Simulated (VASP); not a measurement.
# YSe (I4/mmm) in VASP: single point with r2SCAN

Aim: the single point of YSe with r2SCAN.

Program: VASP 6.6.1. These are calculated values, not measurements. Logs are shortened: lines on timing, memory, paths and dates and some standing lists are left out, and cuts for length are marked.

**1. The cell of the first run**

It takes space group I4/mmm (No. 139, tetragonal). Conventional cell: a = 4.391 Å, b = 4.391 Å, c = 5.980 Å, α = 90.00°, β = 90.00°, γ = 90.00°. Y (site symmetry 4/mmm) has 6 Se at 2.99 to 3.10 Å within 3.9 Å. Se (site symmetry 4/mmm) has 6 Y at 2.99 to 3.10 Å within 3.9 Å.

**2. Single point, r2SCAN (strain +0.080 along x and y, +0.040 along z)**

The input, POSCAR:

```
YSe
1.0
    0.0000000000      3.1050000000      2.9900000000
    3.1050000000      0.0000000000      2.9900000000
    3.1050000000      3.1050000000      0.0000000000
Y Se
1 1
Direct
    0.0000000000      0.0000000000      0.0000000000
    0.5000000000      0.5000000000      0.5000000000
```

The input, INCAR.step1:

```
PREC     = Accurate       # precision mode
ENCUT    = 520            # plane-wave cutoff, eV
ISMEAR   = 0              # smearing method
SIGMA    = 0.15           # smearing width, eV
LREAL    = False          # projectors in reciprocal space
LASPH    = True           # aspherical terms in the spheres
NELM     = 60             # most SCF steps
NBANDS   = 16             # bands
GGA      = PE             # functional
ALGO     = Normal         # electronic algorithm
EDIFF    = 1E-4           # SCF threshold, eV
LWAVE    = True           # write WAVECAR
LCHARG   = False          # write CHGCAR
```

The input, INCAR.step2:

```
PREC     = Accurate       # precision mode
ENCUT    = 520            # plane-wave cutoff, eV
EDIFF    = 1E-6           # SCF threshold, eV
ISMEAR   = 0              # smearing method
SIGMA    = 0.15           # smearing width, eV
LREAL    = False          # projectors in reciprocal space
LASPH    = True           # aspherical terms in the spheres
NELM     = 60             # most SCF steps
ALGO     = Normal         # electronic algorithm
ISIF     = 2              # what is computed and relaxed
LWAVE    = False          # write WAVECAR
LCHARG   = False          # write CHGCAR
METAGGA  = R2SCAN         # meta-GGA
LMIXTAU  = True         
NBANDS   = 16             # bands
ISTART   = 1
```

The input, KPOINTS:

```
Automatic mesh
0
Gamma
  14 14 14
```

Potentials or basis: VASP PAW PBE potentials, release 64 (Y_sv, Se).

The run is started by

```sh
cat potpaw_PBE.64/Y_sv/POTCAR potpaw_PBE.64/Se/POTCAR > POTCAR
cp INCAR.step1 INCAR
mpirun -np 1 vasp_std > vasp.out
cp INCAR.step2 INCAR
mpirun -np 1 vasp_std > vasp.out
```

OUTCAR:

```text
PREC = Accurate
   ENCUT = 520
   EDIFF = 1E-6
   ISMEAR = 0
   LREAL = False
   LASPH = True
   NELM = 60
   ISIF = 2
   METAGGA = R2SCAN
   ISTART = 1

 ion  position               nearest neighbor table
   1  0.000  0.000  0.000-   2 2.99   2 2.99   2 3.10   2 3.10   2 3.10   2 3.10
   2  0.500  0.500  0.500-   1 2.99   1 2.99   1 3.10   1 3.10   1 3.10   1 3.10

  LATTYP: Found a body centered tetragonal cell.
 ALAT       =     4.3911331112
 C/A-ratio  =     1.3618352823

  Lattice vectors:

 A1 = (   0.0000000000,  -3.1050000000,  -2.9900000000)
 A2 = (   0.0000000000,   3.1050000000,  -2.9900000000)
 A3 = (   3.1050000000,   0.0000000000,   2.9900000000)

Analysis of symmetry for initial positions (statically):
=====================================================================
 Subroutine PRICEL returns:
 Original cell was already a primitive cell.

 Routine SETGRP: Setting up the symmetry group for a
 body centered tetragonal supercell.

 Subroutine GETGRP returns: Found 16 space group operations
 (whereof 16 operations were pure point group operations)
 out of a pool of 16 trial point group operations.

The static configuration has the point symmetry D_4h.

Analysis of symmetry for dynamics (positions and initial velocities):
=====================================================================
 Subroutine PRICEL returns:
 Original cell was already a primitive cell.

 Routine SETGRP: Setting up the symmetry group for a
 body centered tetragonal supercell.

 Subroutine GETGRP returns: Found 16 space group operations
 (whereof 16 operations were pure point group operations)
 out of a pool of 16 trial point group operations.

The dynamic configuration has the point symmetry D_4h.

 Subroutine INISYM returns: Found 16 space group operations
 (whereof 16 operations are pure point group operations),
 and found     1 'primitive' translations

----------------------------------------------------------------------------------------

                                     Primitive cell

  volume of cell :      57.6533

  direct lattice vectors                    reciprocal lattice vectors
     0.000000000  3.105000000  2.990000000    -0.161030596  0.161030596  0.167224080
     3.105000000  0.000000000  2.990000000     0.161030596 -0.161030596  0.167224080
     3.105000000  3.105000000  0.000000000     0.161030596  0.161030596 -0.167224080

  length of vectors
     4.310582907  4.310582907  4.391133111     0.282534243  0.282534243  0.282534243

  position of ions in fractional coordinates (direct lattice)
     0.000000000  0.000000000  0.000000000
     0.500000000  0.500000000  0.500000000

  ion indices of the primitive-cell ions
   primitive index   ion index
                 1           1
                 2           2

----------------------------------------------------------------------------------------

 KPOINTS: Automatic mesh

Automatic generation of k-mesh.
 Grid dimensions read from file:
 generate k-points for:   14   14   14

 Generating k-lattice:

  Cartesian coordinates                     Fractional coordinates (reciprocal lattice)
    -0.011502185  0.011502185  0.011944577     0.071428571  0.000000000  0.000000000
     0.011502185 -0.011502185  0.011944577     0.000000000  0.071428571  0.000000000
     0.011502185  0.011502185 -0.011944577     0.000000000  0.000000000  0.071428571

  Length of vectors
     0.020181017  0.020181017  0.020181017

  Shift w.r.t. Gamma in fractional coordinates (k-lattice)
     0.000000000  0.000000000  0.000000000

 Subroutine IBZKPT returns following result:
 ===========================================

 Found    244 irreducible k-points:

 Following reciprocal coordinates:
            Coordinates               Weight
  0.000000  0.000000  0.000000      1.000000
  0.071429 -0.000000  0.000000      8.000000
  0.142857  0.000000  0.000000      8.000000
  0.214286  0.000000  0.000000      8.000000
  0.285714  0.000000  0.000000      8.000000
  0.357143  0.000000  0.000000      8.000000
[... 16 lines left out ...]
  0.214286  0.142857  0.000000      8.000000
  0.285714  0.142857  0.000000      8.000000
 [... further k-points ...]
   k-points           NKPTS =    244   k-points in BZ     NKDIM =    244   number of bands    NBANDS=     16
   number of dos      NEDOS =    301   number of ions     NIONS =      2
   total plane-waves  NPLWV =  36864
   dimension x,y,z NGX =    32 NGY =   32 NGZ =   36
   dimension x,y,z NGXF=    64 NGYF=   64 NGZF=   72
   ions per type =               1   1
   NGX,Y,Z   is equivalent  to a cutoff of  12.34, 12.34, 13.63 a.u.
   NGXF,Y,Z  is equivalent  to a cutoff of  24.68, 24.68, 27.26 a.u.
 SYSTEM =  unknown system
   PREC   = accura    normal or accurate (medium, high low for compatibility)
   ISTART =      1    job   : 0-new  1-cont  2-samecut
   ICHARG =      0    charge: 1-file 2-atom 10-const
   ISPIN  =      1    spin polarized calculation?
   LNONCOLLINEAR =      F non collinear calculations
   LSORBIT =      F    spin-orbit coupling
   LASPH  =      T    aspherical Exc in radial PAW
   ENCUT  =  520.0 eV  38.22 Ry    6.18 a.u.   8.01  8.01  8.16*2*pi/ulx,y,z
   NELM   =     60;   NELMIN=  2; NELMDL=  0     # of ELM steps
   EDIFF  = 0.1E-05   stopping-criterion for ELM
   LREAL  =      F    real-space projection
   EDIFFG = 0.1E-04   stopping-criterion for IOM
   NSW    =      0    number of steps for IOM
   IBRION =     -1    ionic relax: 0-MD 1-quasi-New 2-CG
   NFREE  =      0    steps in history (QN), initial steepest desc. (CG)
   ISIF   =      2    stress and relaxation
   ISYM   =      2    0-nonsym 1-usesym 2-fastsym
   POTIM  = 0.5000    time-step for ionic-motion
   TEBEG  =    0.0;   TEEND  =   0.0 temperature during run
   PSTRESS=    0.0 pullay stress
   NELECT =      17.0000    total number of electrons
   NUPDOWN=      -1.0000    fix difference up-down
   EMIN   =  10.00;   EMAX   =-10.00  energy-range for DOS
   EFERMI =   0.00;   METHOD = LEGACY
   ISMEAR =     0;   SIGMA  =   0.15  broadening in eV -4-tet -1-fermi 0-gaus
   EFERMI_NEDOS =   21; number of points for ismear=-14 and -15
   IALGO  =     38    algorithm
   IMIX   =      4    mixing-type and parameters
     AMIX     =   0.40;   BMIX     =  1.00
     AMIX_MAG =   1.60;   BMIX_MAG =  1.00
  volume/ion in A,a.u.               =      28.83       194.53
  Fermi-wavevector in a.u.,A,eV,Ry     =   1.089640  2.059121 16.154404  1.187315
  Thomas-Fermi vector in A             =   2.225847
   LORBIT       =      0    0 simple, 1 ext, 2 COOP (PROOUT), +10 PAW based schemes
   METAGGA = R2SCAN    functional components
   LHFCALC =     F    Hartree Fock is set to
   AEXX    =    0.0000 exact exchange contribution
   IVDW    =     0    specifies the selected vdW correction
   LEPSILON=     F    determine dielectric tensor
   LRPA    =     F    only Hartree local field effects (RPA)
 non-spin polarized calculation
 Gauss-broadening in eV      SIGMA  =   0.15
  energy-cutoff  :      520.00
  volume of cell :       57.65
 maximum number of plane-waves:      1575
   NGX = 17   NGY = 17   NGZ = 17

 number of electron      17.0000001 magnetization

 Free energy of the ion-electron system (eV)
  ---------------------------------------------------
  ext. energy  EPLUGINS =         0.00000000
  ---------------------------------------------------
  free energy    TOTEN  =       -38.24081150 eV

  energy without entropy =      -38.22491598  energy(sigma->0) =      -38.23286374

 E-fermi :   4.9181     XC(G=0):  -9.7523

 val. band max:        4.9131551022   @ k =  -0.4286   0.2857   0.0714
 cond. band min:       4.9213382256   @ k =  -0.1429   0.0000   0.0714
 fundamental gap:      0.0081831234
 Fermi energy:         4.9180579080

 k-point     1 :       0.0000    0.0000    0.0000
  band No.  band energies     occupation
      1     -41.1720      2.00000
      2     -20.4461      2.00000
      3     -20.4461      2.00000
      4     -20.4238      2.00000
      5     -10.4698      2.00000
      6       1.3808      2.00000
[... 8 lines left out ...]
     15      11.2300      0.00000
     16      14.9058      0.00000

 k-point     2 :       0.0714   -0.0000    0.0000
  band No.  band energies     occupation
      1     -41.1717      2.00000
      2     -20.4499      2.00000
      3     -20.4466      2.00000
      4     -20.4259      2.00000
      5     -10.4415      2.00000
      6       1.1110      2.00000
[... 8 lines left out ...]
     15      11.3723      0.00000
     16      14.4578      0.00000

 k-point     3 :       0.1429    0.0000    0.0000
  band No.  band energies     occupation
      1     -41.1709      2.00000
      2     -20.4630      2.00000
      3     -20.4483      2.00000
      4     -20.4295      2.00000
      5     -10.3612      2.00000
      6       0.5083      2.00000
[... 8 lines left out ...]
     15      11.6542      0.00000
     16      13.6491      0.00000

 k-point     4 :       0.2143    0.0000    0.0000
  band No.  band energies     occupation
      1     -41.1699      2.00000
      2     -20.4843      2.00000
      3     -20.4507      2.00000
      4     -20.4321      2.00000
      5     -10.2419      2.00000
      6      -0.1609      2.00000
[... 8 lines left out ...]
     15      11.4967      0.00000
     16      13.0290      0.00000

 k-point     5 :       0.2857    0.0000    0.0000
  band No.  band energies     occupation
      1     -41.1686      2.00000
      2     -20.5088      2.00000
      3     -20.4533      2.00000
      4     -20.4339      2.00000
      5     -10.1044      2.00000
      6      -0.7679      2.00000
[... 8 lines left out ...]
     15      11.0106      0.00000
     16      11.9848      0.00000

 k-point     6 :       0.3571    0.0000    0.0000
  band No.  band energies     occupation
      1     -41.1676      2.00000
      2     -20.5310      2.00000
      3     -20.4557      2.00000
      4     -20.4352      2.00000
      5      -9.9754      2.00000
      6      -1.2459      2.00000
[... 8 lines left out ...]
     15      10.9655      0.00000
     16      11.0124      0.00000
[... 267 lines left out ...]
 k-point    21 :      -0.0714    0.0714    0.0000
  band No.  band energies     occupation
      1     -41.1713      2.00000
      2     -20.4579      2.00000
      3     -20.4466      2.00000
      4     -20.4274      2.00000
      5     -10.4028      2.00000
      6       0.7496      2.00000
[... 8 lines left out ...]
     15      11.5810      0.00000
     16      13.6020      0.00000

 k-point    22 :       0.1429    0.1429    0.0000
  band No.  band energies     occupation
      1     -41.1705      2.00000
      2     -20.4532      2.00000
      3     -20.4532      2.00000
      4     -20.4455      2.00000
      5     -10.3147      2.00000
      6       0.1426      2.00000
[... 8 lines left out ...]
     15      11.9268      0.00000
     16      13.4620      0.00000

 k-point    23 :       0.2143    0.1429    0.0000
  band No.  band energies     occupation
      1     -41.1696      2.00000
      2     -20.4687      2.00000
      3     -20.4567      2.00000
      4     -20.4467      2.00000
      5     -10.2318      2.00000
      6      -0.2598      2.00000
[... 8 lines left out ...]
     15      12.0364      0.00000
     16      12.7505      0.00000

 k-point    24 :       0.2857    0.1429    0.0000
  band No.  band energies     occupation
      1     -41.1685      2.00000
      2     -20.4914      2.00000
      3     -20.4599      2.00000
      4     -20.4456      2.00000
      5     -10.1264      2.00000
      6      -0.6567      2.00000
[... 8 lines left out ...]
     15      11.3884      0.00000
     16      12.2642      0.00000

 [... further k-points ...]

------------------------ aborting loop because EDIFF is reached ----------------------------------------

  FORCE on cell =-STRESS in cart. coord.  units (eV):
  Direction    XX          YY          ZZ          XY          YZ          ZX
  --------------------------------------------------------------------------------------
  -------------------------------------------------------------------------------------
  Total       -3.9657891     -3.9657891     -3.0680173      0.0000000     -0.0000000      0.0000000
  in kB     -110.2086820   -110.2086820    -85.2597387      0.0000000     -0.0000000      0.0000000
  external PRESSURE =    -101.8923676 kB  Pullay stress =       0.0000000 kB

 VOLUME and BASIS-vectors are now :
 -----------------------------------------------------------------------------
  energy-cutoff  :      520.00
  volume of cell :       57.65
      direct lattice vectors                 reciprocal lattice vectors
     0.000000000  3.105000000  2.990000000    -0.161030596  0.161030596  0.167224080
     3.105000000  0.000000000  2.990000000     0.161030596 -0.161030596  0.167224080
     3.105000000  3.105000000  0.000000000     0.161030596  0.161030596 -0.167224080

 POSITION                                       TOTAL-FORCE (eV/Angst)
 -----------------------------------------------------------------------------------
      0.00000      0.00000      0.00000        -0.000000      0.000000      0.000000
      3.10500      3.10500      2.99000         0.000000     -0.000000      0.000000
 -----------------------------------------------------------------------------------
    total drift:                                0.000000     -0.000000     -0.000000

  FREE ENERGIE OF THE ION-ELECTRON SYSTEM (eV)
  ---------------------------------------------------
  free  energy   TOTEN  =       -38.2408114954 eV

  energy  without entropy=      -38.2249159794  energy(sigma->0) =      -38.23286374
```

Wall time 10 min (1 thread of Intel Xeon Platinum 8259CL at 2.50GHz (Skylake/Cascade Lake), shared host); peak memory 0.4 GiB.

Results:

```
Free energy : -38.2408 eV
Pressure    : -10.2 GPa
```

Caveat: the cell differs from its parent crystal (strain +0.080 along x and y, +0.040 along z); the PAW data sets were made with another functional, which shifts forces and pressure a little.
